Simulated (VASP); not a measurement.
## CaCl2: NMR shieldings

Aim: NMR shielding tensors and field gradients of CaCl2. The cell is of the fluorite type, one of the forms listed for this formula. The start is a computed cell from the Materials Project.

Calculated with VASP 6.6.1; LDA; plane waves and PAW (Ca_sv, Cl), in the first sound run; inputs show where later runs differ.

This is a report of a sequence of runs, with most program output left out.

## 1. The structure

It takes space group Fm-3m (No. 225, cubic). Conventional cell: a = 6.710 Å, b = 6.710 Å, c = 6.710 Å, α = 90.00°, β = 90.00°, γ = 90.00°. Nearest to Ca lie 8 Cl at 2.91 Å. Nearest to Cl lie 4 Ca at 2.91 Å. Farther neighbours and most contacts between anions are not listed.

Structure file:

```cif
data_structure
_symmetry_space_group_name_H-M 'P 1'
_symmetry_Int_Tables_number 1
_cell_length_a 4.7446
_cell_length_b 4.7446
_cell_length_c 4.7446
_cell_angle_alpha 60.000
_cell_angle_beta 60.000
_cell_angle_gamma 60.000
_cell_volume 75.53
loop_
_atom_site_label
_atom_site_type_symbol
_atom_site_fract_x
_atom_site_fract_y
_atom_site_fract_z
_atom_site_occupancy
Ca1 Ca 0.00000 0.00000 0.00000 1
Cl2 Cl 0.75000 0.75000 0.75000 1
Cl3 Cl 0.25000 0.25000 0.25000 1
```

## 2. Ground state

A ground-state run shows first whether the cell has a gap, which the response steps need; its size sets how fine their mesh has to be.

Contents of INCAR:

```
SYSTEM = CaCl2
PREC = Accurate
ENCUT = 400
EDIFF = 1E-07
NELM = 100
ISMEAR = 0
SIGMA = 0.01
LREAL = .FALSE.
ALGO = Normal
GGA = CA
NBANDS = 18
LORBIT = 11
LWAVE = .FALSE.
LCHARG = .FALSE.
KPAR = 2
```

Contents of POSCAR:

```
CaCl2
1.0
    0.0000000000      3.3549712600      3.3549712600
    3.3549712600      0.0000000000      3.3549712600
    3.3549712600      3.3549712600      0.0000000000
Ca Cl
1 2
Direct
    0.0000000000      0.0000000000      0.0000000000
    0.7500000000      0.7500000000      0.7500000000
    0.2500000000      0.2500000000      0.2500000000
```

Contents of KPOINTS:

```
Automatic mesh
0
Gamma
5 5 5
0 0 0
```

Potentials, in the order of the species: Ca_sv and Cl (PBE family, release 64).

Launch:

```
$ mpirun -np 2 vasp_std
```

Wall time 2.4 s (2 MPI ranks of Intel Xeon 6975P-C (Granite Rapids), shared host); peak memory 0.27 GiB.

The gap is read on the k-mesh alone, so it is an upper bound where the band edges lie off the mesh. The PAW data sets were made with PBE, though LDA sets exist; this is a small mismatch.

This step gave:

| Property | Result |
| --- | --- |
| free energy (TOTEN) | -14.07 eV |
| Fermi energy | 0.7702 eV |
| pressure | -3.435 GPa |
| gap on the k-mesh | 4.747 eV |
| least direct gap on the k-mesh | 4.980 eV |

The cell has a gap of 4.75 eV on this mesh and a pressure of -3.4 GPa, which holds the misfit of the given cell and coordinates with this functional, and any error of cutoff, mesh and data sets.

## 3. Shielding tensors

This step: chemical shifts by linear response (GIPAW), LDA; plane waves and PAW (Ca_sv, Cl) (VASP 6.6.1).

LCHIMAG computes the induced currents by linear response. It needs tightly converged orbitals and a cutoff well above the default; LEFG adds the field gradients at no cost.

Contents of INCAR:

```
SYSTEM = CaCl2
PREC = Accurate
ENCUT = 380
EDIFF = 1E-09
NELM = 100
ISMEAR = 0
SIGMA = 0.01
LREAL = .FALSE.
ALGO = Normal
GGA = CA
NBANDS = 18
LWAVE = .FALSE.
LCHARG = .FALSE.
KPAR = 2
LCHIMAG = .TRUE.
LEFG = .TRUE.
DQ = 0.001
ICHIBARE = 1
LNMR_SYM_RED = .TRUE.
```

POSCAR is that of step 2.

Contents of KPOINTS:

```
Automatic mesh
0
Gamma
6 6 6
0 0 0
```

PAW data sets: Ca_sv and Cl (LDA family, release 64).

Launch:

```
$ mpirun -np 2 vasp_std
```

The job ended after 91 s (2 MPI ranks; peak memory 0.39 GiB).

This step gave:

* free energy (TOTEN): -13.95 eV
* Fermi energy: 0.817 eV
* pressure: -3.472 GPa
* gap on the k-mesh: 4.556 eV
* least direct gap on the k-mesh: 4.556 eV

Valence and core; the G = 0 term is that of a spherical sample. NMR shielding, by row:

```csv
atom,isotropic shielding (ppm),span (ppm),skew,isotropic shielding without the G = 0 term (ppm)
Ca1,1076,0,-,1067
Cl2,632.1,0,-,622.9
Cl3,632.1,0,-,622.9
```

Electric field gradients, by row:

```csv
atom,Vxx (V/Å²),Vyy (V/Å²),Vzz (V/Å²),asymmetry
Ca1,0,0,-0.001,-
Cl2,-0.001,-0.001,0.002,-
Cl3,-0.001,-0.001,0.002,-
```

## 4. Outcome

- Ca, isotropic shielding: 1076.4 ppm
- Cl, isotropic shielding: 632.1 ppm

What this shows: At LDA the isotropic shieldings are Ca 1076.4 ppm; Cl 632.1 ppm. In the first run all tensors are isotropic to 0.5 ppm, as the cubic site symmetry asks. In the undistorted cell the field gradients vanish by symmetry; what its table shows is numerical noise. Shifts were not obtained, since a shift is the shielding of a reference compound, computed alike, less these values. The G = 0 term is the part set by the sample's shape, taken here for a sphere. Semilocal functionals put the empty Ca 3d states too low, a known bias of shieldings near Ca. No finer mesh was run. The cell is of the fluorite type, one of the forms listed for this formula. The given cell is kept, although it stands at -3.5 GPa at LDA and ENCUT = 380 eV, which holds the mismatch of the given cell with this functional and any basis-set error.

[Lines on the potential files, build, host, timing and source positions are cut from VASP's logs without a mark.]

[Logs are printed without paths, hosts, clocks, repeated set-up lines and the standing remarks that a program may print on its own settings, such as how far it seeks lower states.]

[Hosts, paths, dates, database ids (printed as entryN), source tags and the programs' standing remarks are cut or masked in the printed files.]
